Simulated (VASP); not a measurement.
A run of VASP 6.6.1 is set up as follows.

The input INCAR:

```
ALGO = Fast
EDIFF = 1E-6
ENCUT = 520
GGA = PE
ISIF = 2
ISMEAR = 0
ISYM = 0
IVDW = 12
LASPH = True
LCHARG = False
LREAL = Auto
LWAVE = False
NBANDS = 78
NELM = 100
PREC = Accurate
SIGMA = 0.1
```

Contents of KPOINTS:

```
Automatic mesh
0
Gamma
  2 2 1
  0.5 0.5 0
```

The input POSCAR:

```
ScCl3
1.0
   -3.1919986625     -5.5287038611      0.0000000000
   -3.1919986625      1.8429012870      5.9266700000
   -6.3839973250      3.6858025741     -5.9266700000
Sc Cl
4 12
Direct
    0.5000000000      0.1666000000      0.1667000000
    0.0000000000      0.6666000000      0.6667000000
    0.5000000000      0.8334000000      0.8333000000
    0.0000000000      0.3334000000      0.3333000000
    0.8333500000      0.3306500000      0.0846500000
    0.3333500000      0.8306500000      0.5846500000
    0.3333000000      0.1640000000      0.9180000000
    0.8333000000      0.6640000000      0.4180000000
    0.3333500000      0.4973500000      0.2513500000
    0.8333500000      0.9973500000      0.7513500000
    0.1666500000      0.6693500000      0.9153500000
    0.6666500000      0.1693500000      0.4153500000
    0.6667000000      0.8360000000      0.0820000000
    0.1667000000      0.3360000000      0.5820000000
    0.6666500000      0.5026500000      0.7486500000
    0.1666500000      0.0026500000      0.2486500000
```

Potentials or basis: VASP PAW PBE potentials, release 64 (Sc_sv, Cl).

Command:

```bash
$ cat potpaw_PBE.64/Sc_sv/POTCAR potpaw_PBE.64/Cl/POTCAR > POTCAR
$ mpirun -np 1 vasp_std > vasp.out
```

**Question.** What does it give for the largest force?

**Answer.** 0.962 eV/Å.

**Question.** What does it give for the dispersion energy per atom?

**Answer.** -0.211 eV.

**Question.** Predict the pressure.

**Answer.** -4.3 GPa.

Stress tensor (GPa, compression positive):
```
-4.28 -0.01  0.01
-0.01 -4.25 -0.03
 0.01 -0.03 -4.47
```

Caveat: the k mesh is coarse (spacing up to 0.67 Å⁻¹), so the values aren't converged.

Time and hardware: the PBE+D3(BJ) single point behind this (16 atoms in its input) needed 2.2 min of wall time on one MPI rank of Intel Xeon Platinum 8259CL (Skylake/Cascade Lake). The host was shared with other jobs.
